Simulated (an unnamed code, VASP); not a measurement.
# K (Potassium) in two plane-wave programs, part 2 of 2

Aim: how closely do two programs agree when they are given the same cell, functional and k mesh? The cell is taken from a series of runs on this material, whose earlier steps may have relaxed, scaled, displaced or heated it; both programs get it as it stands.

VASP 6.6.1 and the unnamed code.

So far: Set-up; VASP: elastic constants, BLYP.

## 3. The unnamed code: elastic constants, BLYP

Level of this step: the unnamed code beside VASP: Kohn-Sham DFT, plane waves, BLYP (unnamed code).

The unnamed code runs on its default PAW (the set named soft_2) files.

The same cell, functional (in two slightly different forms), mesh and smearing now go to the unnamed code, which takes its cutoff from its data sets.

Input file input.yaml:

```yaml
crystal:
  lattice:
    - [-2.6605546781, 2.6605546781, 2.6605546781]
    - [2.6605546781, -2.6605546781, 2.6605546781]
    - [2.6605546781, 2.6605546781, -2.6605546781]
  atoms:
    - { symbol: K, position: [0.0, 0.0, 0.0] }
kpoints:
  mp_grid: { grid: [22, 22, 22] }
hamiltonian:
  xc: blyp
scf:
  occupations: { method: methfessel_paxton, width: 0.25 }
output:
  forces: true
  stress: true
  eigenvalues: true
elastic:
  mode: relaxed_ion
  stencil: two_point
  amplitude: 0.01
```

The run is started by

```bash
$ dft run input.yaml --threads 4 --pin off --max-ram 16384MiB --backend cpu --events-out ev --progress --plain --runs-dir out
```

Numbers of over 12 decimals in the logs are rounded to 6 here.

What it wrote:

```text
Engine: dft, aarch64-unknown-linux-gnu
Pseudopotentials: kind: paw
Pseudopotential: K, paw, valence charge 9, recommended cutoff 420 eV (normal), K.paw
Functional definition: BLYP
  parameter beta = 0.0042
  parameter a = 0.04918
  parameter b = 0.132
  parameter c = 0.2533
  parameter d = 0.349
  exchange = b88_x(beta = beta)
  correlation = lyp_c(a = a, b = b, c = c, d = d)
Crystal: 1 atoms, lattice volume = 75.331 Å³
Basis set: ecut = 420 eV, 1481 PW (Γ), exchange–correlation on 64×64×64 points (8 copies of the dense FFT grid, shifted against one another)
Bands: 9, of which v1, the nominal top of the filled ones, is band 5 counted from 1 (4 counted from 0)
Symmetry: 48 space group operations
Space group: Im-3m (ITA 229), of the structure as read, at distance tolerance 4.2e-5 Å
k-points: 328 of 10648
Non-local potential: K, projectors of the file, l = 0: 3, l = 1: 2, l = 2: 2
PAW form: soft (Blöchl's): semilocal exchange-correlation on the pseudo side does not see the compensation charge
PAW frozen core: K, regenerated for the run's functional, and the local potential with it (the file was generated under x = pbe(κ = 0.804, μ = 0.219515), c = pbe(β = 0.066725))
PAW one-centre angular grid: K, 110 points (default); XC on 64 Gauss nodes
Initial density: superposition of atomic densities (neutral atoms: chi_scale 0, normalization atom), corrected by the library's trained network
Initial wavefunctions: pseudopotential atomic-orbital guess
Functional: x = b88, c = lyp
SCF iter   1: F=—  HF=-1543.472356 eV  |F-HF|=—  |Δ(HF+E_count)|=         —  Δρ=2.41e-3  dr2=1.65e-3  ethr=1.77e-3  ⟨swp⟩=5.1  Hψ=20971  notcnv=0
preconditioner: auto → Kerker (q_TF=auto, 1.915 Å⁻¹)  [metal: Δε(μ)=0.001 eV  Ē_g=3.901 eV  σ=0.250 eV  W_gap=0.00  n_scr=12 (ndim 8)  ℏωp=4.3 eV  f_vac=0.000  D(μ)=0.79/eV (n_scr^D=0)]
SCF iter   2: F=—  HF=-1543.472274 eV  |F-HF|=—  |Δ(HF+E_count)|=   8.26e-5  S|Δr|=    0.00e0  Δρ=1.36e-3  dr2=6.82e-4  ethr=1.83e-5  ⟨swp⟩=1.2  Hψ=5710  notcnv=0
SCF iter   3: F=—  HF=-1543.472812 eV  |F-HF|=—  |Δ(HF+E_count)|=   5.38e-4  S|Δr|=    0.00e0  Δρ=3.45e-4  dr2=8.66e-5  ethr=7.58e-6  ⟨swp⟩=2.6  Hψ=4515  notcnv=0
SCF iter   4: F=—  HF=-1543.472900 eV  |F-HF|=—  |Δ(HF+E_count)|=   8.75e-5  S|Δr|=    0.00e0  Δρ=1.20e-4  dr2=2.65e-5  ethr=9.62e-7  ⟨swp⟩=2.6  Hψ=4515  notcnv=0
SCF iter   5: F=—  HF=-1543.472975 eV  |F-HF|=—  |Δ(HF+E_count)|=   7.52e-5  S|Δr|=    0.00e0  Δρ=1.04e-4  dr2=1.06e-5  ethr=2.94e-7  ⟨swp⟩=2.3  Hψ=3554  notcnv=0
SCF iter   6: F=—  HF=-1543.472990 eV  |F-HF|=—  |Δ(HF+E_count)|=   1.50e-5  S|Δr|=    0.00e0  Δρ=5.75e-5  dr2=2.38e-6  ethr=1.18e-7  ⟨swp⟩=2.8  Hψ=4188  notcnv=0
SCF iter   7: F=—  HF=-1543.472989 eV  |F-HF|=—  |Δ(HF+E_count)|=   6.55e-7  S|Δr|=    0.00e0  Δρ=9.78e-6  dr2=6.63e-8  ethr=2.64e-8  ⟨swp⟩=2.0  Hψ=4193  notcnv=0
SCF iter   8: F=—  HF=-1543.472989 eV  |F-HF|=—  |Δ(HF+E_count)|=   1.95e-7  S|Δr|=    0.00e0  Δρ=1.04e-6  dr2=8.81e-10  ethr=7.36e-10  ⟨swp⟩=2.1  Hψ=4256  notcnv=0
SCF iter   9: F=—  HF=-1543.472989 eV  |F-HF|=—  |Δ(HF+E_count)|=   1.95e-9  S|Δr|=    0.00e0  Δρ=5.49e-8  dr2=1.95e-12  ethr=9.79e-12  ⟨swp⟩=2.0  Hψ=4341  notcnv=0
SCF iter  10: F=—  HF=-1543.472989 eV  |F-HF|=—  |Δ(HF+E_count)|=  7.12e-11  S|Δr|=    0.00e0  Δρ=1.79e-8  dr2=1.77e-13  ethr=2.17e-14 (applied; sched 1.00e-12)  ⟨swp⟩=2.5  Hψ=4445  notcnv=0  defer=10
[...]
SCF 1 converged in 11 iterations: F = -1543.472989 eV  dr2 = 3.57e-15
  greatest PAW one-centre occupation: 0.987 electrons in one spin orbital (limit 2), on the K atom at site 0 (counted from 0), in its partial waves of l = 0
Crystal: 1 atoms, lattice volume = 74.578 Å³
Symmetry: 16 space group operations
k-points: 834 of 10648
Initial density: handed on by an earlier stage of this run
Initial wavefunctions: those handed on with the density
[...]
preconditioner: auto → Kerker (q_TF=auto, 1.918 Å⁻¹)  [metal: Δε(μ)=0.015 eV  Ē_g=3.908 eV  σ=0.250 eV  W_gap=0.05  n_scr=12 (ndim 8)  ℏωp=4.3 eV  f_vac=0.000  D(μ)=0.78/eV (n_scr^D=0)]
[...]
SCF 2 converged in 9 iterations: F = -1543.472860 eV  dr2 = 9.98e-14
Crystal: 1 atoms, lattice volume = 76.085 Å³
Basis set: ecut = 420 eV, 1489 PW (Γ), exchange–correlation on 64×64×64 points (8 copies of the dense FFT grid, shifted against one another)
[...]
preconditioner: auto → Kerker (q_TF=auto, 1.912 Å⁻¹)  [metal: Δε(μ)=0.006 eV  Ē_g=3.878 eV  σ=0.250 eV  W_gap=0.02  n_scr=12 (ndim 8)  ℏωp=4.3 eV  f_vac=0.000  D(μ)=0.79/eV (n_scr^D=0)]
[...]
SCF 3 converged in 7 iterations: F = -1543.472956 eV  dr2 = 2.65e-14
Crystal: 1 atoms, lattice volume = 75.330 Å³
Symmetry: 8 space group operations
k-points: 1530 of 10648
[...]
preconditioner: auto → Kerker (q_TF=auto, 1.915 Å⁻¹)  [metal: Δε(μ)=0.002 eV  Ē_g=3.894 eV  σ=0.250 eV  W_gap=0.01  n_scr=12 (ndim 8)  ℏωp=4.3 eV  f_vac=0.000  D(μ)=0.79/eV (n_scr^D=0)]
[...]
SCF iter   6: F=—  HF=-1543.472936 eV  |F-HF|=—  |Δ(HF+E_count)|=  2.49e-10  S|Δr|=    0.00e0  Δρ=1.36e-7  dr2=3.26e-11  ethr=1.75e-12  ⟨swp⟩=1.8  Hψ=14996  notcnv=0  defer=4
SCF iter   7: F=—  HF=-1543.472936 eV  |F-HF|=—  |Δ(HF+E_count)|=  4.82e-11  S|Δr|=    0.00e0  Δρ=2.60e-8  dr2=3.11e-13  ethr=3.62e-13 (applied; sched 1.00e-12)  ⟨swp⟩=2.6  Hψ=20748  notcnv=0  defer=4
SCF iter   8: F=-1543.472936 eV  HF=-1543.472936 eV  |F-HF|=4.55e-13  |Δ(HF+E_count)|=  6.82e-12  S|Δr|=    0.00e0  Δρ=7.13e-9  dr2=4.44e-14  ethr=1.00e-12  ⟨swp⟩=4.5  Hψ=40546  notcnv=0
SCF 4 converged in 8 iterations: F = -1543.472936 eV  dr2 = 4.44e-14
iter 1 solved again at ethr=3.15e-11 eV; its pass at ethr=3.10e-3 eV (dr2=2.84e-9 eV) is discarded
SCF iter   1: F=—  HF=-1543.472934 eV  |F-HF|=—  |Δ(HF+E_count)|=         —  Δρ=2.59e-6  dr2=1.89e-9  ethr=3.15e-11  ⟨swp⟩=3.4  Hψ=115480  notcnv=0  defer=5
SCF iter   2: F=—  HF=-1543.472935 eV  |F-HF|=—  |Δ(HF+E_count)|=   1.41e-6  S|Δr|=    0.00e0  Δρ=1.43e-6  dr2=1.20e-9  ethr=2.10e-11  ⟨swp⟩=1.8  Hψ=14996  notcnv=0  defer=5
SCF iter   3: F=—  HF=-1543.472936 eV  |F-HF|=—  |Δ(HF+E_count)|=   3.61e-7  S|Δr|=    0.00e0  Δρ=6.75e-7  dr2=1.44e-10  ethr=1.34e-11  ⟨swp⟩=2.0  Hψ=19585  notcnv=0  defer=5
SCF iter   4: F=—  HF=-1543.472936 eV  |F-HF|=—  |Δ(HF+E_count)|=   1.27e-7  S|Δr|=    0.00e0  Δρ=9.85e-8  dr2=1.40e-11  ethr=1.60e-12  ⟨swp⟩=2.8  Hψ=20122  notcnv=0  defer=5
SCF iter   5: F=—  HF=-1543.472936 eV  |F-HF|=—  |Δ(HF+E_count)|=  1.17e-10  S|Δr|=    0.00e0  Δρ=3.94e-8  dr2=1.28e-12  ethr=1.56e-13 (applied; sched 1.00e-12)  ⟨swp⟩=2.0  Hψ=19587  notcnv=0  defer=6
SCF iter   6: F=-1543.472936 eV  HF=-1543.472936 eV  |F-HF|=1.14e-12  |Δ(HF+E_count)|=  1.59e-10  S|Δr|=    0.00e0  Δρ=7.66e-9  dr2=4.81e-14  ethr=1.00e-12  ⟨swp⟩=2.9  Hψ=48024  notcnv=0
SCF 5 converged in 6 iterations: F = -1543.472936 eV  dr2 = 4.81e-14
SCF converged after 11 iterations
Stability not checked: this state was not tested for a lower state beside it, because cold or Methfessel-Paxton smearing, or corrected tetrahedra, fill the levels in a way that the test cannot read (fill_not_monotonic; see scf.lower_state_search)
Free energy (F): -1543.472989 eV
Harris-Foulkes:  -1543.472989 eV  (|F-HF|=4.55e-13)
Internal energy: -1543.473183 eV  (E = F + TS)
E sigma→0 (E₀):  -1543.473038 eV
Entropy (-TS):   0.000194 eV (0.194 meV/atom)
Fermi energy:    2.096508 eV
--- Per-component energies (eV) ---
  E_band       = -141.693774
  E_kinetic    = 251.993054
  E_local      = -760.544963  (includes V_loc(G=0)·N_el)
  E_nonlocal   = 13.652560
  E_hartree    = 271.608317
  E_xc         = -132.161862
  E_vxc        = -160.671997  (∫ρ·V_xc dr)
  E_paw        = -789.184024  (= ΣΔE_a)
  E_vpaw       = -29.339059  (= ΣTr[D̂ρ^β])
  E_aug_tail   = -0.000003  (compensation charges beyond the density's cutoff)
  E_ewald      = -398.854553
  E_core_change = 0.018291  (= ΣΔE_core)
  E_smearing   = 0.000194  (= −TS)
  E_closure    = 0.000000  (closes the sum)
  Σ components = -1543.472989   (vs F -1543.472989, Δ=0.00e0)
--- Forces (eV/Å), atoms counted from 1 ---
  atom   1  K     -0.00000000     0.00000000    -0.00000000
  max |Σ_I F_I| component: 6.47e-32 eV/Å
--- Stress (GPa, compression-positive) ---
        0.009757      -0.000000      -0.000000
        0.000000       0.009757       0.000000
        0.000000      -0.000000       0.009757
  P = ⅓ Tr σ = 0.0098 GPa (0.098 kbar)
--- Band table (eV; the first three rows and the last of 328) ---
  k-point 0: bands = ["-30.2263", "-13.7279", "-13.7279", "-13.7279", "-0.0479", "6.0985", "6.0985", "6.0985", "6.9812"]
  k-point 1: bands = ["-30.2262", "-13.7292", "-13.7284", "-13.7279", "-0.0224", "6.0688", "6.0717", "6.1182", "6.9335"]
  k-point 2: bands = ["-30.2260", "-13.7329", "-13.7296", "-13.7279", "0.0536", "5.9725", "5.9861", "6.1772", "6.8354"]
  k-point 327: bands = ["-30.2197", "-13.7732", "-13.7732", "-13.7732", "3.7601", "3.7601", "5.4923", "5.4923", "5.4923"]
--- Elastic constants: 2 strain directions × 2 members + reference (group order 48) ---
  dense FFT box of the reference and of every strained cell: 32×32×32
  strains applied: 11, 23; error gains: componentwise 1.00 (the most a stress slope's error grows in a printed constant), spectral 1.73 (1 for all six strains in a standard setting)
  C = ∂σ_k/∂η_j (tension-positive GPa; Voigt order 11 22 33 23 13 12):
         3.444      3.106      3.106     -0.000      0.000      0.000
         3.106      3.444      3.106     -0.000     -0.000      0.000
         3.106      3.106      3.444     -0.000      0.000     -0.000
        -0.000     -0.000      0.000      2.267      0.000     -0.000
         0.000      0.000     -0.000     -0.000      2.267      0.000
         0.000     -0.000      0.000     -0.000      0.000      2.267
  reference stress σ⁰ (GPa):     -0.010     -0.010     -0.010      0.000      0.000      0.000
  C* (energy form; C + prestress term) asymmetry max|C*_kj − C*_jk| = 4.343e-18 GPa — a small one proves nothing (zero by symmetry where the batch's group is 432, −43m or m−3m); a large one is finite-difference/SCF noise where every solve meets its electron count
  moduli (Voigt/Reuss/Hill, GPa): K = 3.22/3.22/3.22   G = 1.43/0.38/0.90   E = 2.48   ν = 0.372
  mechanically stable: yes (min eigenvalue of sym C = 0.34 GPa)
  strain η (Voigt 11):  stress-route row diagonal C_11 = 3.44 GPa, energy-path curvature d²(F+E_count+ΔE)/dδ²/Ω₀ = 3.44 GPa
         δ    σ_11 (GPa)             F (eV)   n_scf  n_hpsi   n_pw
    -1.000e-2      -0.0455       -1543.4728605       9  172677   1481   relax 0 steps, max|allowed force component| 0.00e0 eV/Å
     1.000e-2       0.0234       -1543.4729562       7  150217   1514   relax 0 steps, max|allowed force component| 0.00e0 eV/Å
  strain η (Voigt 23):  stress-route row diagonal C_44 = 2.27 GPa, energy-path curvature d²(F+E_count+ΔE)/dδ²/Ω₀ = 2.27 GPa
         δ    σ_23 (GPa)             F (eV)   n_scf  n_hpsi   n_pw
    -1.000e-2      -0.0227       -1543.4729359       8  293395   1492   relax 0 steps, max|allowed force component| 0.00e0 eV/Å
     1.000e-2       0.0227       -1543.4729359       6  258792   1492   relax 0 steps, max|allowed force component| 0.00e0 eV/Å
```

Run time: 49 s. Hardware: 4 threads of Arm Neoverse V1, shared host; peak memory 1.3 GiB.

## 4. Differences

Known differences besides the potentials themselves: the cutoff is 420 eV in the unnamed code and 500 eV in VASP; the unnamed code makes its cores anew for this functional, VASP keeps those of its PBE data sets; VASP's log shows a relativistic correction to its local exchange, the unnamed code's none; VASP takes each elastic constant from one size of strain, the unnamed code from those that its log lists. Total energies have different zeros and are not compared.

Compared:

```tsv
quantity	unnamed code	VASP	difference
C11 (GPa)	3.4	3.5	-0.18 %
C22 (GPa)	3.4	3.5	-0.18 %
C33 (GPa)	3.4	3.5	-0.18 %
C12 (GPa)	3.1	3.1	+0.19 %
C13 (GPa)	3.1	3.1	+0.19 %
C23 (GPa)	3.1	3.1	+0.19 %
C44 (GPa)	2.3	2.3	-0.58 %
C55 (GPa)	2.3	2.3	-0.58 %
C66 (GPa)	2.3	2.3	-0.58 %
```

## 5. Results

| Property | Result |
| --- | --- |
| difference in C44 (elastic constants, BLYP) | -0.58 % |

In words: The difference in C44 is -0.58 % (elastic constants, BLYP), within the 5 % picked in this series as the mark of a large difference. How closely two codes agree says nothing of how well the functional describes the real material.

[Lines on the potential files, build, host, timing and source positions are cut from VASP's logs without a mark.]

[Logs are printed without paths, hosts, clocks, repeated set-up lines and the standing remarks that a program may print on its own settings, such as how far it seeks lower states.]

[Hosts, paths, dates, database ids (printed as entryN), source tags and the programs' standing remarks are cut or masked in the printed files.]

[VASP runs that did not converge can be left out without a line of their own.]
